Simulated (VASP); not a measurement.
# SrAs2Ru2 (I4/mmm) in VASP: a series of runs

SrAs2Ru2 is run at these levels: PBEsol; tasks: single point.

All numbers are computed with VASP 6.6.1; they aren't measurements. Logs are shortened: lines on timing, memory, paths and dates and some standing lists are left out, and cuts for length are marked.

## 1. The cell of the first run

Symmetry: I4/mmm, No. 139, tetragonal system. Conventional cell: a = 4.161 Å, b = 4.161 Å, c = 10.656 Å, α = 90.00°, β = 90.00°, γ = 90.00°. Within 4.3 Å of Sr (site symmetry 4/mmm) lie 10 As at 3.28 to 3.87 Å and 8 Ru at 3.38 Å and 4 Sr at 4.16 Å. Within 3.3 Å of As (site symmetry 4mm) lie 4 Ru at 2.41 Å and 1 As at 2.91 Å and 4 Sr at 3.28 Å. Within 3.2 Å of Ru (site symmetry -4m2) lie 4 As at 2.41 Å and 4 Ru at 2.94 Å.

## 2. Single point, PBEsol (18.45 Å³/atom)

File INCAR:

```
SYSTEM = SrAs2Ru2
ALGO = Fast
EDIFF = 1E-7
ENCUT = 520
GGA = PS
ISIF = 2
ISMEAR = 0
LASPH = .TRUE.
LCHARG = .FALSE.
LREAL = .FALSE.
LWAVE = .FALSE.
NBANDS = 32
NELM = 80
PREC = Accurate
SIGMA = 0.1
```

File KPOINTS:

```
k-points
0
G
  12 12 12
  0 0 0
```

File POSCAR:

```
SrAs2Ru2
1.0
   -2.0804709991      2.0804709991      5.3278155962
    2.0804709991     -2.0804709991      5.3278155962
    2.0804709991      2.0804709991     -5.3278155962
Sr As Ru
1 2 2
Direct
    0.0000000000      0.0000000000      0.0000000000
    0.6365869314      0.6365869314      0.0000000000
    0.3634130686      0.3634130686      0.0000000000
    0.2500000000      0.7500000000      0.5000000000
    0.7500000000      0.2500000000      0.5000000000
```

Potentials or basis: VASP PAW PBE potentials, release 64 (Sr_sv, As, Ru_pv).

Launch:

```bash
cat potpaw_PBE.64/Sr_sv/POTCAR potpaw_PBE.64/As/POTCAR potpaw_PBE.64/Ru_pv/POTCAR > POTCAR
mpirun -np 1 vasp_std > vasp.out
```

OUTCAR:

```text
SYSTEM = SrAs2Ru2
   EDIFF = 1E-7
   ENCUT = 520
   GGA = PS
   ISIF = 2
   ISMEAR = 0
   LASPH = .TRUE.
   LREAL = .FALSE.
   NELM = 80
   PREC = Accurate

 ion  position               nearest neighbor table
   1  0.000  0.000  0.000-   2 3.28   2 3.28   2 3.28   3 3.28   2 3.28   3 3.28   3 3.28   3 3.28
                             4 3.38   4 3.38   5 3.38   5 3.38   5 3.38   4 3.38   4 3.38   5 3.38
   2  0.637  0.637  0.000-   4 2.41   5 2.41   4 2.41   5 2.41   3 2.91   1 3.28   1 3.28   1 3.28
                             1 3.28   1 3.87
   3  0.363  0.363  0.000-   4 2.41   5 2.41   4 2.41   5 2.41   2 2.91   1 3.28   1 3.28   1 3.28
                             1 3.28   1 3.87
   4  0.250  0.750  0.500-   3 2.41   2 2.41   3 2.41   2 2.41   5 2.94   5 2.94   5 2.94   5 2.94
                             1 3.38   1 3.38   1 3.38   1 3.38
   5  0.750  0.250  0.500-   3 2.41   2 2.41   3 2.41   2 2.41   4 2.94   4 2.94   4 2.94   4 2.94
                             1 3.38   1 3.38   1 3.38   1 3.38

  LATTYP: Found a body centered tetragonal cell.
 ALAT       =     4.1609419982
 C/A-ratio  =     2.5608699177

  Lattice vectors:

 A1 = (  -2.0804709991,   2.0804709991,   5.3278155962)
 A2 = (   2.0804709991,  -2.0804709991,   5.3278155962)
 A3 = (   2.0804709991,   2.0804709991,  -5.3278155962)

Analysis of symmetry for initial positions (statically):
=====================================================================
 Subroutine PRICEL returns:
 Original cell was already a primitive cell.

 Routine SETGRP: Setting up the symmetry group for a
 body centered tetragonal supercell.

 Subroutine GETGRP returns: Found 16 space group operations
 (whereof 16 operations were pure point group operations)
 out of a pool of 16 trial point group operations.

The static configuration has the point symmetry D_4h.

Analysis of symmetry for dynamics (positions and initial velocities):
=====================================================================
 Subroutine PRICEL returns:
 Original cell was already a primitive cell.

 Routine SETGRP: Setting up the symmetry group for a
 body centered tetragonal supercell.

 Subroutine GETGRP returns: Found 16 space group operations
 (whereof 16 operations were pure point group operations)
 out of a pool of 16 trial point group operations.

The dynamic configuration has the point symmetry D_4h.

 Subroutine INISYM returns: Found 16 space group operations
 (whereof 16 operations are pure point group operations),
 and found     1 'primitive' translations

----------------------------------------------------------------------------------------

                                     Primitive cell
[... 104 lines left out ...]
   ISYM   =      2    0-nonsym 1-usesym 2-fastsym
   POTIM  = 0.5000    time-step for ionic-motion
   TEBEG  =    0.0;   TEEND  =   0.0 temperature during run
   PSTRESS=    0.0 pullay stress
   NELECT =      48.0000    total number of electrons
   NUPDOWN=      -1.0000    fix difference up-down
   EMIN   =  10.00;   EMAX   =-10.00  energy-range for DOS
   EFERMI =   0.00;   METHOD = LEGACY
   ISMEAR =     0;   SIGMA  =   0.10  broadening in eV -4-tet -1-fermi 0-gaus
   EFERMI_NEDOS =   21; number of points for ismear=-14 and -15
   IALGO  =     68    algorithm
   IMIX   =      4    mixing-type and parameters
     AMIX     =   0.40;   BMIX     =  1.00
     AMIX_MAG =   1.60;   BMIX_MAG =  1.00
  volume/ion in A,a.u.               =      18.45       124.50
  Fermi-wavevector in a.u.,A,eV,Ry     =   1.316773  2.488341 23.591039  1.733892
  Thomas-Fermi vector in A             =   2.446862
   LORBIT       =      0    0 simple, 1 ext, 2 COOP (PROOUT), +10 PAW based schemes
   GGA     = PS    functional components
   LHFCALC =     F    Hartree Fock is set to
   AEXX    =    0.0000 exact exchange contribution
   IVDW    =     0    specifies the selected vdW correction
   LEPSILON=     F    determine dielectric tensor
   LRPA    =     F    only Hartree local field effects (RPA)
 non-spin polarized calculation
 RMM-DIIS sequential band-by-band and
 Gauss-broadening in eV      SIGMA  =   0.10
  energy-cutoff  :      520.00
  volume of cell :       92.24
 maximum number of plane-waves:      2508
 NGX is ok and might be reduce to    48
   NGX = 23   NGY = 23   NGZ = 23

 number of electron      48.0000000 magnetization

 Free energy of the ion-electron system (eV)
  ---------------------------------------------------
  ext. energy  EPLUGINS =         0.00000000
  ---------------------------------------------------
  free energy    TOTEN  =       -35.70185602 eV

  energy without entropy =      -35.69422081  energy(sigma->0) =      -35.69803841

 E-fermi :   7.6160     XC(G=0): -11.4803

 val. band max:        7.5992352393   @ k =  -0.4167   0.2500   0.0000
 cond. band min:       7.6204379854   @ k =   0.3333   0.2500   0.0833
 fundamental gap:      0.0212027461
 Fermi energy:         7.6160151195

 k-point     1 :       0.0000    0.0000    0.0000
  band No.  band energies     occupation
      1     -35.0205      2.00000
      2     -35.0205      2.00000
      3     -34.8011      2.00000
      4     -34.8011      2.00000
      5     -34.7316      2.00000
      6     -34.6727      2.00000
[... 829 lines left out ...]
     31      12.5405      0.00000
     32      12.9094      0.00000

 [... further k-points ...]

------------------------ aborting loop because EDIFF is reached ----------------------------------------

  FORCE on cell =-STRESS in cart. coord.  units (eV):
  Direction    XX          YY          ZZ          XY          YZ          ZX
  --------------------------------------------------------------------------------------
  -------------------------------------------------------------------------------------
  Total        1.4698859      1.4698859      1.4008995      0.0000000     -0.0000000      0.0000000
  in kB       25.5306391     25.5306391     24.3324062      0.0000000     -0.0000000      0.0000000
  external PRESSURE =      25.1312282 kB  Pullay stress =       0.0000000 kB

 VOLUME and BASIS-vectors are now :
 -----------------------------------------------------------------------------
  energy-cutoff  :      520.00
  volume of cell :       92.24
      direct lattice vectors                 reciprocal lattice vectors
    -2.080470999  2.080470999  5.327815596     0.000000000  0.240330195  0.093847092
     2.080470999 -2.080470999  5.327815596     0.240330195  0.000000000  0.093847092
     2.080470999  2.080470999 -5.327815596     0.240330195  0.240330195  0.000000000

 POSITION                                       TOTAL-FORCE (eV/Angst)
 -----------------------------------------------------------------------------------
      0.00000      0.00000      0.00000         0.000000      0.000000      0.000000
      0.00000      0.00000      6.78324         0.000000      0.000000     -0.032950
      0.00000      0.00000      3.87240        -0.000000     -0.000000      0.032950
      2.08047      0.00000      2.66391         0.000000      0.000000     -0.000000
      0.00000      2.08047      2.66391         0.000000      0.000000      0.000000
 -----------------------------------------------------------------------------------
    total drift:                                0.000000     -0.000000      0.000000

  FREE ENERGIE OF THE ION-ELECTRON SYSTEM (eV)
  ---------------------------------------------------
  free  energy   TOTEN  =       -35.7018560192 eV

  energy  without entropy=      -35.6942208100  energy(sigma->0) =      -35.69803841
```

OSZICAR:

```text
N       E                     dE             d eps       ncg     rms          rms(c)
DAV:   1     0.420256672696E+03    0.42026E+03   -0.26482E+04 10592   0.148E+03
DAV:   2    -0.195101340035E+02   -0.43977E+03   -0.42110E+03 11664   0.399E+02
DAV:   3    -0.363064144203E+02   -0.16796E+02   -0.16459E+02 14176   0.743E+01
[... 12 lines left out ...]
RMM:  16    -0.357018552844E+02   -0.22108E-05   -0.16699E-05 17341   0.136E-02    0.870E-03
RMM:  17    -0.357018554645E+02   -0.18013E-06   -0.63073E-06 15800   0.803E-03    0.335E-03
RMM:  18    -0.357018558177E+02   -0.35322E-06   -0.23606E-06 14180   0.483E-03    0.172E-03
RMM:  19    -0.357018559597E+02   -0.14200E-06   -0.82841E-07 10964   0.292E-03    0.861E-04
RMM:  20    -0.357018560192E+02   -0.59457E-07   -0.25485E-07  9219   0.213E-03
   1 F= -.35701856E+02 E0= -.35698038E+02  d E =-.763521E-02
```

Run time: 16 min. Hardware: 1 thread of Intel Xeon 6975P-C (Granite Rapids), shared host; peak memory 0.68 GiB.

What came out:

* Free energy: -35.7019 eV
* Pressure: 2.5 GPa
* Largest force: 0.033 eV/Å
* Band gap on the k mesh: zero (bands 24 and 25 overlap by 1.81 eV)

Forces on the atoms (eV/Å):
```
Sr   0.000  0.000  0.000
As   0.000  0.000 -0.033
As   0.000  0.000  0.033
Ru   0.000  0.000  0.000
Ru   0.000  0.000  0.000
```

Caveat: the PAW data sets were made with another functional, which shifts forces and pressure a little.

## 3. Single point, PBEsol (19.59 Å³/atom)

This run uses another cell than the first one, of 19.59 Å³/atom.

File INCAR:

```
  PREC = Accurate
  ENCUT = 520
  EDIFF = 1E-6
  ISMEAR = 0
  SIGMA = 0.1
  LREAL = F
  LASPH = T
  NELM = 60
  ALGO = Fast
  ISIF = 2
  LWAVE = F
  LCHARG = F
  GGA = PS
  NBANDS = 32
```

File KPOINTS:

```
Automatic mesh
0
Gamma
  12 12 12
```

File POSCAR:

```
SrAs2Ru2
1.0
   -2.0849484758      2.0849484758      5.6330986118
    2.0849484758     -2.0849484758      5.6330986118
    2.0849484758      2.0849484758     -5.6330986118
Sr As Ru
1 2 2
Direct
    0.0000000000      0.0000000000      0.0000000000
    0.6418319334      0.6418319334      0.0000000000
    0.3581680666      0.3581680666      0.0000000000
    0.2500000000      0.7500000000      0.5000000000
    0.7500000000      0.2500000000      0.5000000000
```

Potentials or basis: VASP PAW PBE potentials, release 64 (Sr_sv, As, Ru_pv).

Launch:

```bash
cat potpaw_PBE.64/Sr_sv/POTCAR potpaw_PBE.64/As/POTCAR potpaw_PBE.64/Ru_pv/POTCAR > POTCAR
mpirun -np 1 vasp_std > vasp.out
```

OUTCAR:

```text
PREC = Accurate
   ENCUT = 520
   EDIFF = 1E-6
   ISMEAR = 0
   LREAL = F
   LASPH = T
   NELM = 60
   ISIF = 2
   GGA = PS

 ion  position               nearest neighbor table
   1  0.000  0.000  0.000-   2 3.35   2 3.35   2 3.35   3 3.35   2 3.35   3 3.35   3 3.35   3 3.35
                             4 3.50   4 3.50   5 3.50   5 3.50   5 3.50   4 3.50   4 3.50   5 3.50
   2  0.642  0.642  0.000-   4 2.41   5 2.41   4 2.41   5 2.41   1 3.35   1 3.35   1 3.35   1 3.35

   3  0.358  0.358  0.000-   4 2.41   5 2.41   4 2.41   5 2.41   1 3.35   1 3.35   1 3.35   1 3.35

   4  0.250  0.750  0.500-   3 2.41   2 2.41   3 2.41   2 2.41   5 2.95   5 2.95   5 2.95   5 2.95
                             1 3.50   1 3.50   1 3.50   1 3.50
   5  0.750  0.250  0.500-   3 2.41   2 2.41   3 2.41   2 2.41   4 2.95   4 2.95   4 2.95   4 2.95
                             1 3.50   1 3.50   1 3.50   1 3.50

  LATTYP: Found a body centered tetragonal cell.
 ALAT       =     4.1698969516
 C/A-ratio  =     2.7017927192

  Lattice vectors:

 A1 = (  -2.0849484758,   2.0849484758,   5.6330986118)
 A2 = (   2.0849484758,  -2.0849484758,   5.6330986118)
[... 185 lines left out ...]
 val. band max:        6.9394163766   @ k =  -0.2500  -0.3333   0.1667
 cond. band min:       6.9491342294   @ k =  -0.3333   0.5000   0.1667
 fundamental gap:      0.0097178528
 Fermi energy:         6.9461445826

 k-point     1 :       0.0000    0.0000    0.0000
  band No.  band energies     occupation
      1     -35.5705      2.00000
      2     -35.5705      2.00000
      3     -35.3575      2.00000
      4     -35.3575      2.00000
      5     -35.2886      2.00000
      6     -35.2321      2.00000
[... 829 lines left out ...]
     31      11.6997      0.00000
     32      11.8462      0.00000

 [... further k-points ...]

------------------------ aborting loop because EDIFF is reached ----------------------------------------

  FORCE on cell =-STRESS in cart. coord.  units (eV):
  Direction    XX          YY          ZZ          XY          YZ          ZX
  --------------------------------------------------------------------------------------
  -------------------------------------------------------------------------------------
  Total       -0.8684915     -0.8684915     -0.9392657      0.0000000      0.0000000      0.0000000
  in kB      -14.2062078    -14.2062078    -15.3638842      0.0000000      0.0000000      0.0000000
  external PRESSURE =     -14.5920999 kB  Pullay stress =       0.0000000 kB

 VOLUME and BASIS-vectors are now :
 -----------------------------------------------------------------------------
  energy-cutoff  :      520.00
  volume of cell :       97.95
      direct lattice vectors                 reciprocal lattice vectors
    -2.084948476  2.084948476  5.633098612     0.000000000  0.239814080  0.088761095
     2.084948476 -2.084948476  5.633098612     0.239814080  0.000000000  0.088761095
     2.084948476  2.084948476 -5.633098612     0.239814080  0.239814080  0.000000000

 POSITION                                       TOTAL-FORCE (eV/Angst)
 -----------------------------------------------------------------------------------
      0.00000      0.00000      0.00000         0.000000      0.000000     -0.000000
      0.00000      0.00000      7.23101        -0.000000     -0.000000     -0.035485
      0.00000      0.00000      4.03519         0.000000      0.000000      0.035485
      2.08495      0.00000      2.81655         0.000000      0.000000      0.000000
      0.00000      2.08495      2.81655         0.000000      0.000000      0.000000
 -----------------------------------------------------------------------------------
    total drift:                                0.000000     -0.000000      0.000000

  FREE ENERGIE OF THE ION-ELECTRON SYSTEM (eV)
  ---------------------------------------------------
  free  energy   TOTEN  =       -35.7119760342 eV

  energy  without entropy=      -35.7026546925  energy(sigma->0) =      -35.70731536
```

OSZICAR:

```text
N       E                     dE             d eps       ncg     rms          rms(c)
DAV:   1     0.411062228793E+03    0.41106E+03   -0.26386E+04 10784   0.147E+03
DAV:   2    -0.196716429829E+02   -0.43073E+03   -0.41244E+03 11688   0.391E+02
DAV:   3    -0.363594776126E+02   -0.16688E+02   -0.16298E+02 14544   0.725E+01
DAV:   4    -0.367982091781E+02   -0.43873E+00   -0.43766E+00 14808   0.922E+00
DAV:   5    -0.368045965178E+02   -0.63873E-02   -0.63858E-02 13856   0.108E+00    0.250E+01
RMM:   6    -0.360126680551E+02    0.79193E+00   -0.45506E+00 10505   0.117E+01    0.106E+01
RMM:   7    -0.357939471576E+02    0.21872E+00   -0.88838E-01 11289   0.508E+00    0.726E+00
RMM:   8    -0.357089128854E+02    0.85034E-01   -0.46196E-01 12105   0.390E+00    0.121E+00
RMM:   9    -0.357116239463E+02   -0.27111E-02   -0.70652E-02 13742   0.106E+00    0.375E-01
RMM:  10    -0.357117834564E+02   -0.15951E-03   -0.11487E-02 14673   0.418E-01    0.221E-01
RMM:  11    -0.357119589138E+02   -0.17546E-03   -0.33300E-03 13930   0.251E-01    0.183E-01
RMM:  12    -0.357118912479E+02    0.67666E-04   -0.16816E-03 14089   0.190E-01    0.546E-02
RMM:  13    -0.357119551540E+02   -0.63906E-04   -0.69079E-04 17105   0.819E-02    0.358E-02
RMM:  14    -0.357119678769E+02   -0.12723E-04   -0.16596E-04 15770   0.421E-02    0.310E-02
RMM:  15    -0.357119733865E+02   -0.55095E-05   -0.53380E-05 15483   0.245E-02    0.652E-03
RMM:  16    -0.357119756051E+02   -0.22186E-05   -0.17973E-05 13587   0.142E-02    0.711E-03
RMM:  17    -0.357119760342E+02   -0.42912E-06   -0.83653E-06 11293   0.912E-03
   1 F= -.35711976E+02 E0= -.35707315E+02  d E =-.932134E-02
```

Wall time 13 min (1 thread of Intel Xeon 6975P-C (Granite Rapids), shared host); peak memory 0.69 GiB.

What came out:

```yaml
Free_energy: -35.7120 eV
Pressure: -1.5 GPa
Largest_force: 0.035 eV/Å
Band_gap_on_the_k_mesh: zero (bands 24 and 25 overlap by 1.48 eV)
```

Forces in eV/Å, atoms in the order of the input:
```
Sr   0.000  0.000  0.000
As   0.000  0.000 -0.035
As   0.000  0.000  0.035
Ru   0.000  0.000  0.000
Ru   0.000  0.000  0.000
```

Stress tensor (GPa, compression positive):
```
-1.42  0.00  0.00
 0.00 -1.42  0.00
 0.00  0.00 -1.54
```

Levels at points of the mesh, in eV from the Fermi level:
| k point | band 20 | band 21 | band 22 | band 23 | band 24 | band 25 | band 26 | band 27 | band 28 | band 29 |
| --- | --- | --- | --- | --- | --- | --- | --- | --- | --- | --- |
| (0.00, 0.00, 0.00) | -1.16 | -0.95 | -0.30 | -0.21 | -0.21 | 0.81 | 1.09 | 1.96 | 2.79 | 2.79 |
| (0.50, 0.00, 0.00) | -2.14 | -1.96 | -1.92 | -1.29 | -0.88 | 1.16 | 1.46 | 2.04 | 2.83 | 3.51 |
| (0.50, 0.50, 0.00) | -2.49 | -2.40 | -0.90 | -0.81 | -0.72 | -0.71 | -0.40 | 1.26 | 1.40 | 4.61 |
| (0.50, 0.50, 0.50) | -1.77 | -0.29 | 0.09 | 0.09 | 0.23 | 0.83 | 1.09 | 2.29 | 3.33 | 3.73 |

Caveat: the PAW data sets were made with another functional, which shifts forces and pressure a little.

The gap in the log of VASP goes by the Fermi energy; the results here count the filled bands.